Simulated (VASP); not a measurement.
# CaZn (P4/mmm) in VASP: a series of runs

The runs below take CaZn through single point, with r2SCAN.

Program: VASP 6.6.1. These are calculated values, not measurements. Logs are shortened: lines on timing, memory, paths and dates and some standing lists are left out, and cuts for length are marked.

### 1 The cell of the first run

Symmetry: P4/mmm, No. 123, tetragonal system. Conventional cell: a = 3.357 Å, b = 3.357 Å, c = 3.649 Å, α = 90.00°, β = 90.00°, γ = 90.00°. Ca (site symmetry 4/mmm) is surrounded by 8 Zn at 2.99 Å and 4 Ca at 3.36 Å. Around Zn (site symmetry 4/mmm) lie 8 Ca at 2.99 Å and 4 Zn at 3.36 Å.

The cell comes from a database or a generator and needn't be the stable form of this composition.

### 2 Single point, r2SCAN (strain -0.080 along x and y, +0.000 along z, atoms carried along)

File POSCAR:

```
CaZn
1.0
    3.3567890224      0.0000000000      0.0000000000
    0.0000000000      3.3567890224      0.0000000000
    0.0000000000      0.0000000000      3.6486837200
Ca Zn
1 1
Direct
    0.0000000000      0.0000000000      0.0000000000
    0.5000000000      0.5000000000      0.5000000000
```

File INCAR.step1:

```
SYSTEM = CaZn
PREC     = Accurate       ! precision mode
ENCUT    = 520            ! plane-wave cutoff, eV
ISMEAR   = 0              ! smearing method
SIGMA    = 0.15           ! smearing width, eV
LREAL    = .False.        ! projectors in reciprocal space
LASPH    = .True.         ! aspherical terms in the spheres
NELM     = 100            ! most SCF steps
NBANDS   = 18             ! bands
GGA      = PE             ! functional
ALGO     = Normal         ! electronic algorithm
EDIFF    = 1E-4           ! SCF threshold, eV
LWAVE    = .True.         ! write WAVECAR
LCHARG   = .False.        ! write CHGCAR
```

File INCAR.step2:

```
SYSTEM = CaZn
PREC     = Accurate       ! precision mode
ENCUT    = 520            ! plane-wave cutoff, eV
EDIFF    = 1E-7           ! SCF threshold, eV
ISMEAR   = 0              ! smearing method
SIGMA    = 0.15           ! smearing width, eV
LREAL    = .False.        ! projectors in reciprocal space
LASPH    = .True.         ! aspherical terms in the spheres
NELM     = 100            ! most SCF steps
ALGO     = Normal         ! electronic algorithm
ISIF     = 2              ! what is computed and relaxed
LWAVE    = .False.        ! write WAVECAR
LCHARG   = .True.         ! write CHGCAR
METAGGA  = R2SCAN         ! meta-GGA
LMIXTAU  = .True.       
LELF     = .True.         ! ELF
LVHAR    = .True.       
NBANDS   = 18             ! bands
ISTART   = 1
```

File KPOINTS:

```
regular mesh
0
Gamma
  14 14 14
  0 0 0
```

Potentials or basis: VASP PAW PBE potentials, release 64 (Ca_sv, Zn).

Run with:

```console
> cat potpaw_PBE.64/Ca_sv/POTCAR potpaw_PBE.64/Zn/POTCAR > POTCAR
> cp INCAR.step1 INCAR
> mpirun -np 1 vasp_std > vasp.out
> cp INCAR.step2 INCAR
> mpirun -np 1 vasp_std > vasp.out
```

OUTCAR:

```text
SYSTEM = CaZn
   PREC = Accurate
   ENCUT = 520
   EDIFF = 1E-7
   ISMEAR = 0
   LREAL = .False.
   LASPH = .True.
   NELM = 100
   ISIF = 2
   METAGGA = R2SCAN
   ISTART = 1

 ion  position               nearest neighbor table
   1  0.000  0.000  0.000-   2 2.99   2 2.99   2 2.99   2 2.99   2 2.99   2 2.99   2 2.99   2 2.99

   2  0.500  0.500  0.500-   1 2.99   1 2.99   1 2.99   1 2.99   1 2.99   1 2.99   1 2.99   1 2.99

  LATTYP: Found a simple tetragonal cell.
 ALAT       =     3.3567890224
 C/A-ratio  =     1.0869565217

  Lattice vectors:

 A1 = (   3.3567890224,   0.0000000000,   0.0000000000)
 A2 = (   0.0000000000,   3.3567890224,   0.0000000000)
 A3 = (   0.0000000000,   0.0000000000,   3.6486837200)

Analysis of symmetry for initial positions (statically):
=====================================================================
 Subroutine PRICEL returns:
 Original cell was already a primitive cell.

 Routine SETGRP: Setting up the symmetry group for a
 simple tetragonal supercell.

 Subroutine GETGRP returns: Found 16 space group operations
 (whereof 16 operations were pure point group operations)
 out of a pool of 16 trial point group operations.

The static configuration has the point symmetry D_4h.

Analysis of symmetry for dynamics (positions and initial velocities):
=====================================================================
 Subroutine PRICEL returns:
 Original cell was already a primitive cell.

 Routine SETGRP: Setting up the symmetry group for a
 simple tetragonal supercell.

 Subroutine GETGRP returns: Found 16 space group operations
 (whereof 16 operations were pure point group operations)
 out of a pool of 16 trial point group operations.

The dynamic configuration has the point symmetry D_4h.

 Subroutine INISYM returns: Found 16 space group operations
 (whereof 16 operations are pure point group operations),
 and found     1 'primitive' translations

----------------------------------------------------------------------------------------

                                     Primitive cell

  volume of cell :      41.1135

  direct lattice vectors                    reciprocal lattice vectors
     3.356789022  0.000000000  0.000000000     0.297903739  0.000000000  0.000000000
     0.000000000  3.356789022  0.000000000     0.000000000  0.297903739  0.000000000
     0.000000000  0.000000000  3.648683720     0.000000000  0.000000000  0.274071440

  length of vectors
     3.356789022  3.356789022  3.648683720     0.297903739  0.297903739  0.274071440

  position of ions in fractional coordinates (direct lattice)
     0.000000000  0.000000000  0.000000000
     0.500000000  0.500000000  0.500000000
[... 75 lines left out ...]
   ENCUT  =  520.0 eV  38.22 Ry    6.18 a.u.   6.24  6.24  6.78*2*pi/ulx,y,z
   NELM   =    100;   NELMIN=  2; NELMDL=  0     # of ELM steps
   EDIFF  = 0.1E-06   stopping-criterion for ELM
   LREAL  =      F    real-space projection
   EDIFFG = 0.1E-05   stopping-criterion for IOM
   NSW    =      0    number of steps for IOM
   IBRION =     -1    ionic relax: 0-MD 1-quasi-New 2-CG
   NFREE  =      0    steps in history (QN), initial steepest desc. (CG)
   ISIF   =      2    stress and relaxation
   ISYM   =      2    0-nonsym 1-usesym 2-fastsym
   POTIM  = 0.5000    time-step for ionic-motion
   TEBEG  =    0.0;   TEEND  =   0.0 temperature during run
   PSTRESS=    0.0 pullay stress
   NELECT =      22.0000    total number of electrons
   NUPDOWN=      -1.0000    fix difference up-down
   EMIN   =  10.00;   EMAX   =-10.00  energy-range for DOS
   EFERMI =   0.00;   METHOD = LEGACY
   ISMEAR =     0;   SIGMA  =   0.15  broadening in eV -4-tet -1-fermi 0-gaus
   EFERMI_NEDOS =   21; number of points for ismear=-14 and -15
   IALGO  =     38    algorithm
   IMIX   =      4    mixing-type and parameters
     AMIX     =   0.40;   BMIX     =  1.00
     AMIX_MAG =   1.60;   BMIX_MAG =  1.00
  volume/ion in A,a.u.               =      20.56       138.72
  Fermi-wavevector in a.u.,A,eV,Ry     =   1.329090  2.511615 24.034411  1.766479
  Thomas-Fermi vector in A             =   2.458278
   LORBIT       =      0    0 simple, 1 ext, 2 COOP (PROOUT), +10 PAW based schemes
   METAGGA = R2SCAN    functional components
   LHFCALC =     F    Hartree Fock is set to
   AEXX    =    0.0000 exact exchange contribution
   IVDW    =     0    specifies the selected vdW correction
   LEPSILON=     F    determine dielectric tensor
   LRPA    =     F    only Hartree local field effects (RPA)
 non-spin polarized calculation
 Gauss-broadening in eV      SIGMA  =   0.15
  energy-cutoff  :      520.00
  volume of cell :       41.11
 maximum number of plane-waves:      1128
 NGX is ok and might be reduce to    28
   NGX = 13   NGY = 13   NGZ = 13

 number of electron      21.9999984 magnetization

 Free energy of the ion-electron system (eV)
  ---------------------------------------------------
  ext. energy  EPLUGINS =         0.00000000
  ---------------------------------------------------
  free energy    TOTEN  =       -16.17727188 eV

  energy without entropy =      -16.16365583  energy(sigma->0) =      -16.17046386

 E-fermi :   3.3953     XC(G=0): -10.9410

 val. band max:        3.3892716429   @ k =   0.0000   0.0000   0.2143
 cond. band min:       3.4031504380   @ k =   0.3571   0.2143   0.4286
 fundamental gap:      0.0138787951
 Fermi energy:         3.3953328454

 k-point     1 :       0.0000    0.0000    0.0000
  band No.  band energies     occupation
      1     -38.9750      2.00000
      2     -19.0734      2.00000
      3     -19.0152      2.00000
      4     -19.0152      2.00000
      5      -4.2060      2.00000
      6      -4.2042      2.00000
[... 481 lines left out ...]
      5      -4.1017      2.00000
      6      -4.0451      2.00000
[... 10 lines left out ...]
     17      11.0989      0.00000
     18      12.7990      0.00000

 [... further k-points ...]
[... 5 lines left out ...]
  --------------------------------------------------------------------------------------
  -------------------------------------------------------------------------------------
  Total        2.5548733      2.5548733      1.8139839      0.0000000     -0.0000000      0.0000000
  in kB       99.5624637     99.5624637     70.6902783      0.0000000     -0.0000000      0.0000000
  external PRESSURE =      89.9384019 kB  Pullay stress =       0.0000000 kB

 VOLUME and BASIS-vectors are now :
 -----------------------------------------------------------------------------
  energy-cutoff  :      520.00
  volume of cell :       41.11
      direct lattice vectors                 reciprocal lattice vectors
     3.356789022  0.000000000  0.000000000     0.297903739  0.000000000  0.000000000
     0.000000000  3.356789022  0.000000000     0.000000000  0.297903739  0.000000000
     0.000000000  0.000000000  3.648683720     0.000000000  0.000000000  0.274071440

 POSITION                                       TOTAL-FORCE (eV/Angst)
 -----------------------------------------------------------------------------------
      0.00000      0.00000      0.00000         0.000000      0.000000      0.000000
      1.67839      1.67839      1.82434         0.000000      0.000000      0.000000
 -----------------------------------------------------------------------------------
    total drift:                                0.000000      0.000000      0.000000

  FREE ENERGIE OF THE ION-ELECTRON SYSTEM (eV)
  ---------------------------------------------------
  free  energy   TOTEN  =       -16.1772718796 eV

  energy  without entropy=      -16.1636558309  energy(sigma->0) =      -16.17046386
```

OUTCAR.step1:

```text
SYSTEM = CaZn
   PREC = Accurate
   ENCUT = 520
   ISMEAR = 0
   LREAL = .False.
   LASPH = .True.
[... 729 lines left out ...]
      0.00000      0.00000      0.00000         0.000000      0.000000      0.000000
      1.67839      1.67839      1.82434         0.000000      0.000000      0.000000
 -----------------------------------------------------------------------------------
    total drift:                                0.000000      0.000000      0.000000

  FREE ENERGIE OF THE ION-ELECTRON SYSTEM (eV)
  ---------------------------------------------------
  free  energy   TOTEN  =        -3.2761030712 eV

  energy  without entropy=       -3.2617084498  energy(sigma->0) =       -3.26890576
```

It took 4.9 min on 1 thread of Intel Xeon 6975P-C (Granite Rapids), shared host; peak memory 0.33 GiB.

What came out:

```
Free energy            : -16.1773 eV
Pressure               : 9.0 GPa
Band gap on the k mesh : none (metal or under the smearing width)
```

Caveat: the PAW data sets were made with another functional, which shifts forces and pressure a little.

### 3 Single point, r2SCAN (strain +0.080 along x and y, -0.080 along z, atoms carried along)

File POSCAR:

```
CaZn
1.0
    3.9405784176      0.0000000000      0.0000000000
    0.0000000000      3.9405784176      0.0000000000
    0.0000000000      0.0000000000      3.3567890224
Ca Zn
1 1
Direct
    0.0000000000      0.0000000000      0.0000000000
    0.5000000000      0.5000000000      0.5000000000
```

File INCAR.step1:

```
SYSTEM = CaZn
ALGO     = Normal         ! electronic algorithm
EDIFF    = 1E-4           ! SCF threshold, eV
ENCUT    = 520            ! plane-wave cutoff, eV
GGA      = PE             ! functional
ISMEAR   = 0              ! smearing method
LASPH    = .TRUE.         ! aspherical terms in the spheres
LCHARG   = .FALSE.        ! write CHGCAR
LREAL    = .FALSE.        ! projectors in reciprocal space
LWAVE    = .TRUE.         ! write WAVECAR
NBANDS   = 18             ! bands
NELM     = 100            ! most SCF steps
PREC     = Accurate       ! precision mode
SIGMA    = 0.15           ! smearing width, eV
```

File INCAR.step2:

```
SYSTEM = CaZn
ALGO     = Normal         ! electronic algorithm
EDIFF    = 1E-7           ! SCF threshold, eV
ENCUT    = 520            ! plane-wave cutoff, eV
ISIF     = 2              ! what is computed and relaxed
ISMEAR   = 0              ! smearing method
ISTART   = 1            
LASPH    = .TRUE.         ! aspherical terms in the spheres
LCHARG   = .FALSE.        ! write CHGCAR
LMIXTAU  = .TRUE.       
LREAL    = .FALSE.        ! projectors in reciprocal space
LWAVE    = .FALSE.        ! write WAVECAR
METAGGA  = R2SCAN         ! meta-GGA
NBANDS   = 18             ! bands
NELM     = 100            ! most SCF steps
PREC     = Accurate       ! precision mode
SIGMA    = 0.15           ! smearing width, eV
```

File KPOINTS:

```
k-points
0
G
  14 14 14
  0 0 0
```

Potentials or basis: VASP PAW PBE potentials, release 64 (Ca_sv, Zn).

Run with:

```console
> cat potpaw_PBE.64/Ca_sv/POTCAR potpaw_PBE.64/Zn/POTCAR > POTCAR
> cp INCAR.step1 INCAR
> mpirun -np 1 vasp_std > vasp.out
> cp INCAR.step2 INCAR
> mpirun -np 1 vasp_std > vasp.out
```

Run time: 6.2 min. Hardware: 1 thread of Intel Xeon 6975P-C (Granite Rapids), shared host; peak memory 0.39 GiB.

Results (log left out):

| Quantity | Value |
| --- | --- |
| Free energy | -16.2807 eV |
| Pressure | -2.0 GPa |
| Band gap on the k mesh | none (metal or under the smearing width) |

Stress tensor (GPa, compression positive):
```
-4.05  0.00  0.00
 0.00 -4.05  0.00
 0.00  0.00  2.02
```

Levels at points of the mesh, in eV from the Fermi level:
| k point | band 9 | band 10 | band 11 | band 12 | band 13 | band 14 |
| --- | --- | --- | --- | --- | --- | --- |
| (0.00, 0.00, 0.00) | -7.06 | -6.62 | 1.57 | 1.60 | 3.47 | 3.47 |
| (0.50, 0.00, 0.00) | -7.06 | -4.67 | -2.79 | 1.98 | 2.02 | 3.93 |
| (0.50, 0.50, 0.00) | -7.06 | -3.85 | -0.79 | -0.79 | 0.91 | 4.54 |
| (0.00, 0.00, 0.50) | -7.08 | -3.51 | -2.20 | 2.08 | 2.08 | 2.66 |
| (0.50, 0.00, 0.50) | -6.99 | -2.87 | -0.31 | 0.13 | 1.83 | 3.17 |
| (0.50, 0.50, 0.50) | -6.97 | -0.60 | -0.60 | -0.47 | -0.43 | 4.82 |

Caveat: the PAW data sets were made with another functional, which shifts forces and pressure a little.

### 4 Single point, r2SCAN (strain -0.080 along x and y, -0.080 along z, atoms carried along)

File POSCAR:

```
CaZn
1.0
    3.3567890224      0.0000000000      0.0000000000
    0.0000000000      3.3567890224      0.0000000000
    0.0000000000      0.0000000000      3.3567890224
Ca Zn
1 1
Direct
    0.0000000000      0.0000000000      0.0000000000
    0.5000000000      0.5000000000      0.5000000000
```

File INCAR.step1:

```
SYSTEM = CaZn
PREC = Accurate
ENCUT = 520
ISMEAR = 0
SIGMA = 0.15
LREAL = .False.
LASPH = .True.
NELM = 100
NBANDS = 18
GGA = PE
ALGO = Normal
EDIFF = 1E-4
LWAVE = .True.
LCHARG = .False.
```

File INCAR.step2:

```
SYSTEM = CaZn
PREC = Accurate
ENCUT = 520
EDIFF = 1E-6
ISMEAR = 0
SIGMA = 0.15
LREAL = .False.
LASPH = .True.
NELM = 100
ALGO = Normal
ISIF = 2
LWAVE = .False.
LCHARG = .True.
METAGGA = R2SCAN
LMIXTAU = .True.
LELF = .True.
LVHAR = .True.
NBANDS = 18
ISTART = 1
```

File KPOINTS:

```
Automatic mesh
0
Gamma
  14 14 14
  0 0 0
```

Run with:

```console
> cat potpaw_PBE.64/Ca_sv/POTCAR potpaw_PBE.64/Zn/POTCAR > POTCAR
> cp INCAR.step1 INCAR
> mpirun -np 1 vasp_std > vasp.out
> cp INCAR.step2 INCAR
> mpirun -np 1 vasp_std > vasp.out
```

Run time: 1.9 min. Hardware: 1 thread of Intel Xeon 6975P-C (Granite Rapids), shared host; peak memory 0.23 GiB.

It converged, with:

- Free energy: -15.9444 eV
- Pressure: 15.9 GPa
- Band gap on the k mesh: none (metal or under the smearing width)

Levels at points of the mesh, in eV from the Fermi level:
```
           k point  band 8  band 9  band 10  band 11  band 12  band 13  band 14  band 15
(0.00, 0.00, 0.00)   -7.45   -7.45    -7.45     1.78     1.78     5.97     5.97     5.97
(0.50, 0.00, 0.00)   -7.51   -7.43    -4.42    -3.05     2.45     3.02     3.02     6.16
(0.50, 0.50, 0.00)   -7.57   -7.30    -3.68    -0.13    -0.13     2.03     4.66     4.66
(0.50, 0.50, 0.50)   -7.29   -7.29    -1.27    -1.27    -1.27     0.45     6.70     6.70
```

Caveat: so large a pressure means that the cell lies far from this level's equilibrium, or that cutoff or potentials fall short; the potentials were made for another functional, which shifts forces and pressure.

### 5 The runs side by side

| cell | gap on the mesh (eV) | pressure (GPa) |
| --- | --- | --- |
| strain -0.080 along x and y, +0.000 along z, atoms carried along | none | 9.0 |
| strain +0.080 along x and y, -0.080 along z, atoms carried along | none | -2.0 |
| strain -0.080 along x and y, -0.080 along z, atoms carried along | none | 15.9 |

Alike in all rows: task single point; level r2SCAN; potentials or basis VASP PAW PBE potentials, release 64 (Ca_sv, Zn); no spin polarisation; k mesh 14 × 14 × 14; cutoff (eV) 520; smearing gaussian 0.15 eV.

Caveats: the PAW data sets were made with another functional, which shifts forces and pressure a little (some runs); so large a pressure means that the cell lies far from this level's equilibrium, or that cutoff or potentials fall short (some runs); the potentials were made for another functional, which shifts forces and pressure (some runs).

Total energies depend on the potentials used, so only differences within one code and one set of settings carry meaning.
